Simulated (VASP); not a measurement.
# BaCd2Ge2 (I4/mmm) in VASP: single point with PBEsol+D3(BJ)

Aim: the single point of BaCd2Ge2 with PBEsol+D3(BJ).

Everything below comes from runs of VASP 6.6.1. Logs are shortened: lines on timing, memory, paths and dates and some standing lists are left out, and cuts for length are marked.

## 1. The cell of the first run

The structure is tetragonal, space group I4/mmm (No. 139). Conventional cell: a = 4.572 Å, b = 4.572 Å, c = 11.082 Å, α = 90.00°, β = 90.00°, γ = 90.00°. Within 4.6 Å of Ba (site symmetry 4/mmm) lie 10 Ge at 3.47 to 4.29 Å and 8 Cd at 3.59 Å and 4 Ba at 4.57 Å. Within 3.6 Å of Cd (site symmetry -4m2) lie 4 Ge at 2.74 Å and 4 Cd at 3.23 Å and 4 Ba at 3.59 Å. Ge (site symmetry 4mm) has 1 Ge at 2.50 Å and 4 Cd at 2.74 Å within 3.3 Å.

## 2. Single point, PBEsol+D3(BJ)

The input, INCAR:

```
ALGO     = Normal         # electronic algorithm
EDIFF    = 1E-6           # SCF threshold, eV
ENCUT    = 520            # plane-wave cutoff, eV
GGA      = PS             # functional
ISIF     = 2              # what is computed and relaxed
ISMEAR   = 0              # smearing method
IVDW     = 12             # dispersion correction
LASPH    = T              # aspherical terms in the spheres
LCHARG   = T              # write CHGCAR
LELF     = T              # ELF
LREAL    = F              # projectors in reciprocal space
LVHAR    = T            
LWAVE    = F              # write WAVECAR
NBANDS   = 39             # bands
NELM     = 100            # most SCF steps
PREC     = Accurate       # precision mode
SIGMA    = 0.1            # smearing width, eV
```

The input, KPOINTS:

```
k-points
0
Gamma
  10 10 10
```

The input, POSCAR:

```
BaCd2Ge2
1.0
   -2.2861191072      2.2861191072      5.5411181198
    2.2861191072     -2.2861191072      5.5411181198
    2.2861191072      2.2861191072     -5.5411181198
Ba Cd Ge
1 2 2
Direct
    0.0000000000      0.0000000000      0.0000000000
    0.7500000000      0.2500000000      0.5000000000
    0.2500000000      0.7500000000      0.5000000000
    0.3870319848      0.3870319848      0.0000000000
    0.6129680152      0.6129680152      0.0000000000
```

Potentials or basis: VASP PAW PBE potentials, release 64 (Ba_sv, Cd, Ge_d).

Started as:

```console
> cat potpaw_PBE.64/Ba_sv/POTCAR potpaw_PBE.64/Cd/POTCAR potpaw_PBE.64/Ge_d/POTCAR > POTCAR
> mpirun -np 1 vasp_std > vasp.out
```

OUTCAR:

```text
EDIFF = 1E-6
   ENCUT = 520
   GGA = PS
   ISIF = 2
   ISMEAR = 0
   IVDW = 12
   LASPH = T
   LREAL = F
   NELM = 100
   PREC = Accurate
 IVDW          = 12

 ion  position               nearest neighbor table
   1  0.000  0.000  0.000-   5 3.47   5 3.47   5 3.47   4 3.47   5 3.47   4 3.47   4 3.47   4 3.47
                             2 3.59   3 3.59   2 3.59   3 3.59   2 3.59   2 3.59   3 3.59   3 3.59
   2  0.750  0.250  0.500-   4 2.74   5 2.74   4 2.74   5 2.74   3 3.23   3 3.23   3 3.23   3 3.23
                             1 3.59   1 3.59   1 3.59   1 3.59
   3  0.250  0.750  0.500-   4 2.74   5 2.74   4 2.74   5 2.74   2 3.23   2 3.23   2 3.23   2 3.23
                             1 3.59   1 3.59   1 3.59   1 3.59
   4  0.387  0.387  0.000-   5 2.50   3 2.74   2 2.74   3 2.74   2 2.74   1 3.47   1 3.47   1 3.47
                             1 3.47
   5  0.613  0.613  0.000-   4 2.50   2 2.74   3 2.74   2 2.74   3 2.74   1 3.47   1 3.47   1 3.47
                             1 3.47

  LATTYP: Found a body centered tetragonal cell.
 ALAT       =     4.5722382144
 C/A-ratio  =     2.4238098979

  Lattice vectors:

 A1 = (  -2.2861191072,   2.2861191072,   5.5411181198)
 A2 = (   2.2861191072,  -2.2861191072,   5.5411181198)
 A3 = (   2.2861191072,   2.2861191072,  -5.5411181198)

Analysis of symmetry for initial positions (statically):
=====================================================================
 Subroutine PRICEL returns:
 Original cell was already a primitive cell.

 Routine SETGRP: Setting up the symmetry group for a
 body centered tetragonal supercell.

 Subroutine GETGRP returns: Found 16 space group operations
 (whereof 16 operations were pure point group operations)
 out of a pool of 16 trial point group operations.

The static configuration has the point symmetry D_4h.

Analysis of symmetry for dynamics (positions and initial velocities):
=====================================================================
 Subroutine PRICEL returns:
 Original cell was already a primitive cell.

 Routine SETGRP: Setting up the symmetry group for a
 body centered tetragonal supercell.

 Subroutine GETGRP returns: Found 16 space group operations
 (whereof 16 operations were pure point group operations)
 out of a pool of 16 trial point group operations.

The dynamic configuration has the point symmetry D_4h.

 Subroutine INISYM returns: Found 16 space group operations
 (whereof 16 operations are pure point group operations),
 and found     1 'primitive' translations

----------------------------------------------------------------------------------------

                                     Primitive cell

  volume of cell :     115.8391

  direct lattice vectors                    reciprocal lattice vectors
    -2.286119107  2.286119107  5.541118120     0.000000000  0.218711264  0.090234496
     2.286119107 -2.286119107  5.541118120     0.218711264  0.000000000  0.090234496
     2.286119107  2.286119107 -5.541118120     0.218711264  0.218711264  0.000000000

  length of vectors
     6.415346535  6.415346535  6.415346535     0.236594339  0.236594339  0.309304436

  position of ions in fractional coordinates (direct lattice)
     0.000000000  0.000000000  0.000000000
     0.750000000  0.250000000  0.500000000
     0.250000000  0.750000000  0.500000000
     0.387031985  0.387031985  0.000000000
     0.612968015  0.612968015  0.000000000

  ion indices of the primitive-cell ions
   primitive index   ion index
                 1           1
                 2           2
                 3           3
                 4           4
                 5           5

----------------------------------------------------------------------------------------

 KPOINTS: k-points

Automatic generation of k-mesh.
 Grid dimensions read from file:
 generate k-points for:   10   10   10

 Generating k-lattice:

  Cartesian coordinates                     Fractional coordinates (reciprocal lattice)
     0.000000000  0.021871126  0.009023450     0.100000000  0.000000000  0.000000000
     0.021871126  0.000000000  0.009023450     0.000000000  0.100000000  0.000000000
     0.021871126  0.021871126  0.000000000     0.000000000  0.000000000  0.100000000

  Length of vectors
     0.023659434  0.023659434  0.030930444

  Shift w.r.t. Gamma in fractional coordinates (k-lattice)
     0.000000000  0.000000000  0.000000000

 Subroutine IBZKPT returns following result:
 ===========================================

 Found    102 irreducible k-points:

 Following reciprocal coordinates:
            Coordinates               Weight
  0.000000  0.000000  0.000000      1.000000
  0.100000  0.000000 -0.000000      8.000000
  0.200000  0.000000 -0.000000      8.000000
  0.300000  0.000000 -0.000000      8.000000
  0.400000  0.000000 -0.000000      8.000000
  0.500000  0.000000 -0.000000      4.000000
[... 16 lines left out ...]
  0.300000  0.300000 -0.000000      8.000000
  0.400000  0.300000  0.000000     16.000000
 [... further k-points ...]
   k-points           NKPTS =    102   k-points in BZ     NKDIM =    102   number of bands    NBANDS=     39
   number of dos      NEDOS =    301   number of ions     NIONS =      5
   total plane-waves  NPLWV = 110592
   dimension x,y,z NGX =    48 NGY =   48 NGZ =   48
   dimension x,y,z NGXF=    96 NGYF=   96 NGZF=   96
   ions per type =               1   2   2
   NGX,Y,Z   is equivalent  to a cutoff of  12.44, 12.44, 12.44 a.u.
   NGXF,Y,Z  is equivalent  to a cutoff of  24.88, 24.88, 24.88 a.u.
 SYSTEM =  unknown system
   PREC   = accura    normal or accurate (medium, high low for compatibility)
   ISTART =      0    job   : 0-new  1-cont  2-samecut
   ICHARG =      2    charge: 1-file 2-atom 10-const
   ISPIN  =      1    spin polarized calculation?
   LNONCOLLINEAR =      F non collinear calculations
   LSORBIT =      F    spin-orbit coupling
   LASPH  =      T    aspherical Exc in radial PAW
   ENCUT  =  520.0 eV  38.22 Ry    6.18 a.u.  11.93 11.93 11.93*2*pi/ulx,y,z
   NELM   =    100;   NELMIN=  2; NELMDL= -5     # of ELM steps
   EDIFF  = 0.1E-05   stopping-criterion for ELM
   LREAL  =      F    real-space projection
   EDIFFG = 0.1E-04   stopping-criterion for IOM
   NSW    =      0    number of steps for IOM
   IBRION =     -1    ionic relax: 0-MD 1-quasi-New 2-CG
   NFREE  =      0    steps in history (QN), initial steepest desc. (CG)
   ISIF   =      2    stress and relaxation
   ISYM   =      2    0-nonsym 1-usesym 2-fastsym
   POTIM  = 0.5000    time-step for ionic-motion
   TEBEG  =    0.0;   TEEND  =   0.0 temperature during run
   PSTRESS=    0.0 pullay stress
   NELECT =      62.0000    total number of electrons
   NUPDOWN=      -1.0000    fix difference up-down
   EMIN   =  10.00;   EMAX   =-10.00  energy-range for DOS
   EFERMI =   0.00;   METHOD = LEGACY
   ISMEAR =     0;   SIGMA  =   0.10  broadening in eV -4-tet -1-fermi 0-gaus
   EFERMI_NEDOS =   21; number of points for ismear=-14 and -15
   IALGO  =     38    algorithm
   IMIX   =      4    mixing-type and parameters
     AMIX     =   0.40;   BMIX     =  1.00
     AMIX_MAG =   1.60;   BMIX_MAG =  1.00
  volume/ion in A,a.u.               =      23.17       156.34
  Fermi-wavevector in a.u.,A,eV,Ry     =   1.329190  2.511805 24.038035  1.766746
  Thomas-Fermi vector in A             =   2.458371
   LORBIT       =      0    0 simple, 1 ext, 2 COOP (PROOUT), +10 PAW based schemes
   GGA     = PS    functional components
   LHFCALC =     F    Hartree Fock is set to
   AEXX    =    0.0000 exact exchange contribution
   IVDW    =    12    specifies the selected vdW correction
   LEPSILON=     F    determine dielectric tensor
   LRPA    =     F    only Hartree local field effects (RPA)
 non-spin polarized calculation
 Gauss-broadening in eV      SIGMA  =   0.10
  energy-cutoff  :      520.00
  volume of cell :      115.84
 maximum number of plane-waves:      3150
   NGX = 23   NGY = 23   NGZ = 23

 number of electron      61.9999998 magnetization

 Free energy of the ion-electron system (eV)
  ---------------------------------------------------
  ext. energy  EPLUGINS =         0.00000000
  ---------------------------------------------------
  free energy    TOTEN  =       -16.27807343 eV

  energy without entropy =      -16.26694648  energy(sigma->0) =      -16.27250996

 E-fermi :   4.4930     XC(G=0): -10.7422

 val. band max:        4.4824462871   @ k =  -0.4000   0.5000   0.3000
 cond. band min:       4.5051148929   @ k =  -0.3000  -0.3000   0.2000
 fundamental gap:      0.0226686058
 Fermi energy:         4.4930310860

 k-point     1 :       0.0000    0.0000    0.0000
  band No.  band energies     occupation
      1     -23.4651      2.00000
      2     -20.1788      2.00000
      3     -20.0970      2.00000
      4     -20.0970      2.00000
      5     -20.0206      2.00000
      6     -20.0206      2.00000
[... 31 lines left out ...]
     38       9.7561      0.00000
     39       9.7561      0.00000

 k-point     2 :       0.1000    0.0000   -0.0000
  band No.  band energies     occupation
      1     -23.4638      2.00000
      2     -20.1788      2.00000
      3     -20.0970      2.00000
      4     -20.0970      2.00000
      5     -20.0206      2.00000
      6     -20.0205      2.00000
[... 31 lines left out ...]
     38       9.5370      0.00000
     39       9.8714      0.00000

 k-point     3 :       0.2000    0.0000   -0.0000
  band No.  band energies     occupation
      1     -23.4602      2.00000
      2     -20.1788      2.00000
      3     -20.0972      2.00000
      4     -20.0971      2.00000
      5     -20.0206      2.00000
      6     -20.0204      2.00000
[... 832 lines left out ...]
 k-point    23 :       0.3000    0.3000   -0.0000
  band No.  band energies     occupation
      1     -23.4473      2.00000
      2     -20.1786      2.00000
      3     -20.0983      2.00000
      4     -20.0975      2.00000
      5     -20.0207      2.00000
      6     -20.0203      2.00000
[... 31 lines left out ...]
     38       8.9665      0.00000
     39       9.7951      0.00000

 k-point    24 :       0.4000    0.3000    0.0000
  band No.  band energies     occupation
      1     -23.4442      2.00000
      2     -20.1785      2.00000
      3     -20.0986      2.00000
      4     -20.0975      2.00000
      5     -20.0210      2.00000
      6     -20.0201      2.00000
[... 31 lines left out ...]
     38       9.3594      0.00000
     39       9.4661      0.00000

 [... further k-points ...]

------------------------ aborting loop because EDIFF is reached ----------------------------------------

 Edisp (eV)   -1.94612

 E8    (eV) :    -1.3712

  FORCE on cell =-STRESS in cart. coord.  units (eV):
  Direction    XX          YY          ZZ          XY          YZ          ZX
  --------------------------------------------------------------------------------------
  -------------------------------------------------------------------------------------
  Total       0.35895     0.35895     0.40176     0.00000    -0.00000     0.00000
  in kB       4.96472     4.96472     5.55673     0.00000    -0.00000     0.00000
  external pressure =        5.16 kB  Pullay stress =        0.00 kB

 VOLUME and BASIS-vectors are now :
 -----------------------------------------------------------------------------
  energy-cutoff  :      520.00
  volume of cell :      115.84
      direct lattice vectors                 reciprocal lattice vectors
    -2.286119107  2.286119107  5.541118120     0.000000000  0.218711264  0.090234496
     2.286119107 -2.286119107  5.541118120     0.218711264  0.000000000  0.090234496
     2.286119107  2.286119107 -5.541118120     0.218711264  0.218711264  0.000000000

 POSITION                                       TOTAL-FORCE (eV/Angst)
 -----------------------------------------------------------------------------------
      0.00000      0.00000      0.00000        -0.000000     -0.000000      0.000000
     -0.00000      2.28612      2.77056        -0.000000     -0.000000      0.000000
      2.28612     -0.00000      2.77056        -0.000000     -0.000000      0.000000
      0.00000      0.00000      4.28918         0.000000      0.000000      0.013461
      0.00000      0.00000      6.79306        -0.000000     -0.000000     -0.013461
 -----------------------------------------------------------------------------------
    total drift:                               -0.000000     -0.000000      0.000000

  FREE ENERGIE OF THE ION-ELECTRON SYSTEM (eV)
  ---------------------------------------------------
  free  energy   TOTEN  =       -18.2241980590 eV

  energy  without entropy=      -18.2130711129  energy(sigma->0) =      -18.21863459
```

Wall time 7.8 min (1 thread of Intel Xeon Platinum 8259CL at 2.50GHz (Skylake/Cascade Lake), shared host); peak memory 0.64 GiB.

Results:

```
Free energy                : -18.2242 eV
Pressure                   : 0.5 GPa
Largest force              : 0.013 eV/Å
Band gap on the k mesh     : zero (bands 31 and 32 overlap by 0.86 eV)
Dispersion energy per atom : -0.389 eV
```

Forces in eV/Å, atoms in the order of the input:
```
Ba   0.000  0.000  0.000
Cd   0.000  0.000  0.000
Cd   0.000  0.000  0.000
Ge   0.000  0.000  0.013
Ge   0.000  0.000 -0.013
```

Levels at points of the mesh, in eV from the Fermi level:
```tsv
k point	band 29	band 30	band 31	band 32	band 33	band 34
(0.00, 0.00, 0.00)	-2.24	-0.38	-0.38	-0.35	0.10	2.02
(0.50, 0.00, 0.00)	-2.00	-0.98	-0.23	0.04	0.91	1.89
(0.50, 0.50, 0.00)	-3.73	-2.19	-2.16	0.58	2.24	2.26
(0.50, 0.50, 0.50)	-1.38	-1.23	-0.55	0.59	0.91	0.91
```

Caveat: the PAW data sets were made with another functional, which shifts forces and pressure a little; spin-orbit coupling is left out, which moves the levels of the heavy elements.

The gap in the log of VASP goes by the Fermi energy; the results here count the filled bands.